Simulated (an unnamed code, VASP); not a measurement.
**CsTlF3 (Fm-3m): VASP beside the unnamed code**

Aim: how closely do two programs agree when they are given the same cell, functional and k mesh? The cell is taken from a series of runs on this material, whose earlier steps may have relaxed, scaled, displaced or heated it; both programs get it as it stands.

Program: the unnamed code. Level of theory: plane waves, with VASP 6.6.1 beside it; PBEsol. Results are calculated unless marked as measured.

### Step 1. The starting structure

The structure is cubic, space group Fm-3m (No. 225). The conventional cell has a = 9.560 Å, b = 9.560 Å, c = 9.560 Å, α = 90.00°, β = 90.00°, γ = 90.00°. Nearest to Cs lie 12 F at 3.39 Å. Nearest to Tl lie 6 F at 2.60 Å. Nearest to Tl lie 6 F at 2.18 Å. Nearest to F lie 2 Tl at 2.18 to 2.60 Å and 4 Cs at 3.39 Å. Farther neighbours and most contacts between anions are not listed.

### Step 2. VASP: relaxation of cell and atoms, PBEsol

The relaxed volume is the usual yardstick between codes: in a stiff, nearly cubic crystal its relative difference is about their pressure difference at one cell divided by the bulk modulus.

Lines of VASP's logs that name or quote its potential files are left out.

INCAR reads:

```
PREC = Accurate
ENCUT = 600
EDIFF = 1E-6
ISMEAR = -1
SIGMA = 0.01
LREAL = F
LASPH = T
NELM = 60
ALGO = Normal
ISIF = 3
LWAVE = F
LCHARG = F
GGA = PS
IBRION = 2
NSW = 80
EDIFFG = -0.01
```

POSCAR reads:

```
CsTlF3
1.0
    0.0000000000      4.7799732000      4.7799732000
    4.7799732000      0.0000000000      4.7799732000
    4.7799732000      4.7799732000      0.0000000000
Cs Tl F
2 2 6
Direct
    0.7500000000      0.7500000000      0.7500000000
    0.2500000000      0.2500000000      0.2500000000
    0.5000000000      0.5000000000      0.5000000000
    0.0000000000      0.0000000000      0.0000000000
    0.7723400100      0.2276599900      0.2276599900
    0.2276599900      0.2276599900      0.7723400100
    0.2276599900      0.7723400100      0.7723400100
    0.2276599900      0.7723400100      0.2276599900
    0.7723400100      0.2276599900      0.7723400100
    0.7723400100      0.7723400100      0.2276599900
```

KPOINTS reads:

```
regular mesh
0
Gamma
  5 5 5
```

PAW data sets: Cs_sv, Tl_d and F (PBE family, release 64).

Started as:

```console
mpirun -np 1 vasp_std > vasp.out
```

Numbers of over 12 decimals in the logs are rounded to 6 here.

Log:

```text
[banner, memory and clock lines left out]
POSCAR found type information on POSCAR CsTlF
 POSCAR found :  3 types and      10 ions
|                                                                             |
|                                                                             |
|     You enforced a specific xc type in the INCAR file but a different       |
|     [... a line on the potential file left out ...]
|     I HOPE YOU KNOW WHAT YOU ARE DOING!                                     |
|                                                                             |

 LDA part: xc-table for (Slater+PW92), standard interpolation
 POSCAR, INCAR and KPOINTS ok, starting setup
 FFT: planning ... GRIDC
 FFT: planning ... GRID_SOFT
 FFT: planning ... GRID
 WAVECAR not read
 entering main loop
N       E                     dE             d eps       ncg     rms          rms(c)
DAV:   1     0.692681958437E+03    0.69268E+03   -0.48854E+04  1020   0.174E+03
DAV:   2     0.464007727583E+01   -0.68804E+03   -0.67639E+03  1241   0.373E+02
DAV:   3    -0.455100530664E+02   -0.50150E+02   -0.49960E+02  1146   0.987E+01
DAV:   4    -0.460778310121E+02   -0.56778E+00   -0.56672E+00  1138   0.116E+01
DAV:   5    -0.460850015753E+02   -0.71706E-02   -0.71675E-02  1200   0.124E+00    0.200E+01
DAV:   6    -0.412454214658E+02    0.48396E+01   -0.20153E+01  1234   0.306E+01    0.170E+01
DAV:   7    -0.413072085327E+02   -0.61787E-01   -0.28730E+00  1096   0.721E+00    0.882E+00
DAV:   8    -0.412378208146E+02    0.69388E-01   -0.39287E-01  1112   0.359E+00    0.213E+00
DAV:   9    -0.412220597717E+02    0.15761E-01   -0.88578E-02  1152   0.154E+00    0.215E-01
DAV:  10    -0.412247362229E+02   -0.26765E-02   -0.11448E-02  1080   0.473E-01    0.171E-01
DAV:  11    -0.412248651529E+02   -0.12893E-03   -0.40353E-04  1200   0.980E-02    0.588E-02
DAV:  12    -0.412248883102E+02   -0.23157E-04   -0.22199E-04  1096   0.823E-02    0.334E-02
DAV:  13    -0.412248926411E+02   -0.43308E-05   -0.19443E-05  1144   0.225E-02    0.341E-03
DAV:  14    -0.412248934333E+02   -0.79221E-06   -0.15362E-06   728   0.732E-03
   1 F= -.41224893E+02 E0= -.41224893E+02  d E =-.412249E+02
       N       E                     dE             d eps       ncg     rms          rms(c)
DAV:   1    -0.412416278358E+02   -0.16735E-01   -0.13798E+00  1038   0.633E+00    0.937E-01
DAV:   2    -0.412298929815E+02    0.11735E-01   -0.71189E-02  1080   0.130E+00    0.273E-01
DAV:   3    -0.412285802489E+02    0.13127E-02   -0.29847E-03  1184   0.362E-01    0.117E-01
DAV:   4    -0.412283605811E+02    0.21967E-03   -0.80123E-04  1128   0.173E-01    0.836E-02
DAV:   5    -0.412283684523E+02   -0.78711E-05   -0.14366E-04  1125   0.599E-02    0.311E-02
DAV:   6    -0.412283605298E+02    0.79225E-05   -0.54223E-05  1128   0.486E-02    0.993E-03
DAV:   7    -0.412283615342E+02   -0.10044E-05   -0.49504E-06   976   0.113E-02    0.224E-03
DAV:   8    -0.412283616572E+02   -0.12302E-06   -0.41976E-07   632   0.317E-03
   2 F= -.41228362E+02 E0= -.41228362E+02  d E =-.346822E-02
       N       E                     dE             d eps       ncg     rms          rms(c)
DAV:   1    -0.412722562918E+02   -0.43895E-01   -0.42783E+00  1020   0.112E+01    0.166E+00
DAV:   2    -0.412357628581E+02    0.36493E-01   -0.22590E-01  1074   0.231E+00    0.483E-01
DAV:   3    -0.412316743706E+02    0.40885E-02   -0.92620E-03  1181   0.645E-01    0.209E-01
DAV:   4    -0.412309679890E+02    0.70638E-03   -0.26052E-03  1116   0.312E-01    0.149E-01
DAV:   5    -0.412309842018E+02   -0.16213E-04   -0.47608E-04  1116   0.110E-01    0.562E-02
DAV:   6    -0.412309574581E+02    0.26744E-04   -0.18914E-04  1120   0.907E-02    0.189E-02
DAV:   7    -0.412309589729E+02   -0.15148E-05   -0.17338E-05  1122   0.213E-02    0.409E-03
DAV:   8    -0.412309591659E+02   -0.19298E-06   -0.13245E-06   733   0.566E-03
   3 F= -.41230959E+02 E0= -.41230959E+02  d E =-.606573E-02
[... lines that VASP prints between these steps are left out, but for these:]
 reached required accuracy - stopping structural energy minimisation
```

From OUTCAR (step 2):

```text
 ion  position               nearest neighbor table
   1  0.750  0.750  0.750-
   2  0.250  0.250  0.250-
   3  0.500  0.500  0.500-   5 2.60   6 2.60   7 2.60   8 2.60   9 2.60  10 2.60
   4  0.000  0.000  0.000-   5 2.18   6 2.18   7 2.18   8 2.18   9 2.18  10 2.18
   5  0.772  0.228  0.228-   4 2.18   3 2.60
   6  0.228  0.228  0.772-   4 2.18   3 2.60
   7  0.228  0.772  0.772-   4 2.18   3 2.60
   8  0.228  0.772  0.228-   4 2.18   3 2.60
   9  0.772  0.228  0.772-   4 2.18   3 2.60
  10  0.772  0.772  0.228-   4 2.18   3 2.60

----------------------------------------------------------------------------------------

  volume of cell :     218.4270

  direct lattice vectors                    reciprocal lattice vectors
     0.000000000  4.779973200  4.779973200    -0.104603097  0.104603097  0.104603097
     4.779973200  0.000000000  4.779973200     0.104603097 -0.104603097  0.104603097
     4.779973200  4.779973200  0.000000000     0.104603097  0.104603097 -0.104603097

 Following reciprocal coordinates:
            Coordinates               Weight
  0.000000  0.000000  0.000000      1.000000
  0.200000  0.000000  0.000000      8.000000
  0.400000  0.000000  0.000000      8.000000
  0.200000  0.200000  0.000000      6.000000
  0.400000  0.200000  0.000000     24.000000
 -0.400000  0.200000  0.000000     24.000000
 -0.200000  0.200000  0.000000     12.000000
  0.400000  0.400000  0.000000      6.000000
[...]
1     -20.9613      2.00000
      2     -20.7460      2.00000
      3     -20.7395      2.00000
      4     -20.7213      2.00000
      5     -20.7048      2.00000
      6     -20.6988      2.00000
      7     -19.1449      2.00000
      8     -19.1401      2.00000
      9      -9.2083      2.00000
     10      -9.1549      2.00000
     11      -9.0338      2.00000
     12      -9.0300      2.00000
     13      -9.0268      2.00000
     14      -8.2252      2.00000
     15      -8.2046      2.00000
     16      -8.2042      2.00000
     17      -8.1993      2.00000
     18      -8.1495      2.00000
     19      -6.1613      2.00000
     20      -6.0704      2.00000
     21      -6.0551      2.00000
     22      -6.0463      2.00000
     23      -5.9914      2.00000
     24      -5.9291      2.00000
     25      -5.8569      2.00000
     26      -4.1670      2.00000
     27      -3.4975      2.00000
     28      -3.0847      2.00000
     29      -2.3562      2.00000
     30      -2.1929      2.00000
     31      -2.1009      2.00000
     32      -2.0481      2.00000
     33      -2.0396      2.00000
     34      -2.0125      2.00000
     35      -2.0117      2.00000
     36      -1.9732      2.00000
     37      -1.9111      2.00000
     38      -1.8528      2.00000
     39      -1.7583      2.00000
     40      -1.7272      2.00000
     41      -1.6062      2.00000
     42      -1.5457      2.00000
     43      -0.2053      2.00000
     44       3.1234      0.00000
     45       5.8481      0.00000
[...]
50       7.5063      0.00000
     51       8.2635      0.00000

 k-point     8 :       0.4000    0.4000    0.0000
  band No.  band energies     occupation
      1     -20.9426      2.00000
      2     -20.7651      2.00000
      3     -20.7349      2.00000
      4     -20.7166      2.00000
      5     -20.7039      2.00000
      6     -20.7039      2.00000
      7     -19.1503      2.00000
      8     -19.1449      2.00000
      9      -9.2367      2.00000
     10      -9.1913      2.00000
     11      -9.0262      2.00000
     12      -9.0262      2.00000
     13      -9.0241      2.00000
     14      -8.2914      2.00000
     15      -8.2012      2.00000
     16      -8.2012      2.00000
     17      -8.1933      2.00000
     18      -8.0736      2.00000
     19      -6.1588      2.00000
     20      -6.1588      2.00000
     21      -6.0959      2.00000
     22      -5.8874      2.00000
     23      -5.8874      2.00000
     24      -5.8624      2.00000
     25      -5.5552      2.00000
     26      -3.6854      2.00000
     27      -3.5294      2.00000
     28      -3.5294      2.00000
     29      -2.9862      2.00000
     30      -2.3517      2.00000
     31      -2.3312      2.00000
     32      -2.1090      2.00000
     33      -2.0761      2.00000
     34      -2.0761      2.00000
     35      -2.0569      2.00000
     36      -2.0569      2.00000
     37      -1.9882      2.00000
     38      -1.9882      2.00000
     39      -1.8079      2.00000
     40      -1.8079      2.00000
     41      -1.6879      2.00000
     42      -1.2359      2.00000
     43       0.5672      2.00000
     44       3.3402      0.00000
     45       5.6778      0.00000
     46       6.3393      0.00000
     47       6.3393      0.00000
     48       7.1347      0.00000
     49       7.6296      0.00000
     50       7.8245      0.00000
     51       8.2342      0.00000

 k-point     9 :      -0.4000    0.4000    0.0000
  band No.  band energies     occupation
      1     -20.9347      2.00000
      2     -20.7681      2.00000
      3     -20.7366      2.00000
      4     -20.7149      2.00000
      5     -20.7097      2.00000
      6     -20.7022      2.00000
      7     -19.1506      2.00000
      8     -19.1472      2.00000
      9      -9.2079      2.00000
     10      -9.2024      2.00000
     11      -9.0261      2.00000
     12      -9.0237      2.00000
     13      -9.0229      2.00000
     14      -8.2726      2.00000
     15      -8.2008      2.00000
     16      -8.1985      2.00000
     17      -8.1941      2.00000
     18      -8.1296      2.00000
     19      -6.1422      2.00000
     20      -6.1344      2.00000
     21      -6.1002      2.00000
     22      -5.9044      2.00000
     23      -5.8936      2.00000
     24      -5.8363      2.00000
     25      -5.4297      2.00000
     26      -4.1398      2.00000
     27      -3.4460      2.00000
     28      -3.3912      2.00000
     29      -2.7885      2.00000
     30      -2.3750      2.00000
     31      -2.3668      2.00000
     32      -2.1049      2.00000
     33      -2.0732      2.00000
     34      -2.0689      2.00000
     35      -2.0441      2.00000
     36      -2.0417      2.00000
     37      -2.0379      2.00000
     38      -2.0100      2.00000
     39      -1.8185      2.00000
     40      -1.8015      2.00000
     41      -1.7199      2.00000
     42      -1.3693      2.00000
     43       0.7117      2.00000
     44       3.2134      0.00000
     45       5.6354      0.00000
     46       6.3766      0.00000
     47       6.5205      0.00000
     48       7.3696      0.00000
     49       7.5641      0.00000
     50       8.1657      0.00000
     51       8.3440      0.00000

 k-point    10 :      -0.4000    0.4000    0.2000
  band No.  band energies     occupation
      1     -20.9367      2.00000
      2     -20.7653      2.00000
      3     -20.7379      2.00000
      4     -20.7163      2.00000
      5     -20.7081      2.00000
      6     -20.7027      2.00000
      7     -19.1491      2.00000
      8     -19.1470      2.00000
      9      -9.2085      2.00000
     10      -9.1740      2.00000
     11      -9.0271      2.00000
     12      -9.0247      2.00000
     13      -9.0228      2.00000
     14      -8.2544      2.00000
     15      -8.2012      2.00000
     16      -8.1991      2.00000
     17      -8.1957      2.00000
     18      -8.1687      2.00000
     19      -6.1542      2.00000
     20      -6.1058      2.00000
     21      -6.0639      2.00000
     22      -5.9803      2.00000
     23      -5.8773      2.00000
     24      -5.8670      2.00000
     25      -5.4905      2.00000
     26      -4.2693      2.00000
     27      -3.4968      2.00000
     28      -3.2698      2.00000
     29      -2.5019      2.00000
     30      -2.3412      2.00000
     31      -2.3273      2.00000
     32      -2.0919      2.00000
     33      -2.0730      2.00000
     34      -2.0729      2.00000
     35      -2.0525      2.00000
     36      -2.0391      2.00000
     37      -2.0299      2.00000
     38      -1.9359      2.00000
     39      -1.8231      2.00000
     40      -1.7766      2.00000
     41      -1.7377      2.00000
     42      -1.5008      2.00000
     43       0.5879      2.00000
     44       3.0927      0.00000
     45       5.9513      0.00000
     46       6.0468      0.00000
     47       6.5881      0.00000
     48       7.4527      0.00000
     49       7.6993      0.00000
     50       7.8678      0.00000
     51       8.2979      0.00000

------------------------ aborting loop because EDIFF is reached ----------------------------------------

  FORCE on cell =-STRESS in cart. coord.  units (eV):
  Direction    XX          YY          ZZ          XY          YZ          ZX
  --------------------------------------------------------------------------------------
  augment   283.13156   283.13156   283.13156    -0.00018    -0.00018    -0.00018
  -------------------------------------------------------------------------------------
  Total       -0.0563479     -0.0563479     -0.0563479      0.0000000      0.0000000     -0.0000000
  in kB       -0.4179404     -0.4179404     -0.4179404      0.0000000      0.0000000     -0.0000000
  external PRESSURE =      -0.4179404 kB  Pullay stress =       0.0000000 kB

 VOLUME and BASIS-vectors are now :
 -----------------------------------------------------------------------------
  energy-cutoff  :      600.00
  volume of cell :      216.01
      direct lattice vectors                 reciprocal lattice vectors
    -0.000000000  4.762278206  4.762278206    -0.104991766  0.104991766  0.104991766
     4.762278206  0.000000000  4.762278206     0.104991766 -0.104991766  0.104991766
     4.762278206  4.762278206  0.000000000     0.104991766  0.104991766 -0.104991766

 POSITION                                       TOTAL-FORCE (eV/Angst)
 -----------------------------------------------------------------------------------
      7.14342      7.14342      7.14342         0.000000      0.000000     -0.000000
      2.38114      2.38114      2.38114        -0.000000     -0.000000     -0.000000
      4.76228      4.76228      4.76228         0.000000     -0.000000     -0.000000
     -0.00000      0.00000      0.00000         0.000000      0.000000     -0.000000
      2.18199      4.76228      4.76228        -0.001369      0.000000     -0.000000
      4.76228      4.76228      2.18199         0.000000      0.000000     -0.001369
      7.34256      4.76228      4.76228         0.001369      0.000000     -0.000000
      4.76228      2.18199      4.76228         0.000000     -0.001369     -0.000000
      4.76228      7.34256      4.76228         0.000000      0.001369     -0.000000
      4.76228      4.76228      7.34256         0.000000      0.000000      0.001369
 -----------------------------------------------------------------------------------
    total drift:                                0.000000      0.000000      0.000000

  FREE ENERGIE OF THE ION-ELECTRON SYSTEM (eV)
  ---------------------------------------------------
  free  energy   TOTEN  =       -41.2309591659 eV

  energy  without entropy=      -41.2309591659  energy(sigma->0) =      -41.23095917

 reached required accuracy - stopping structural energy minimisation
```

[end of part 1 of 2]

[Lines on the potential files, build, host, timing and source positions are cut from VASP's logs without a mark.]

[Logs are printed without paths, hosts, clocks, repeated set-up lines and the standing remarks that a program may print on its own settings, such as how far it seeks lower states.]

[Hosts, paths, dates, database ids (printed as entryN), source tags and the programs' standing remarks are cut or masked in the printed files.]

[VASP runs that did not converge can be left out without a line of their own.]
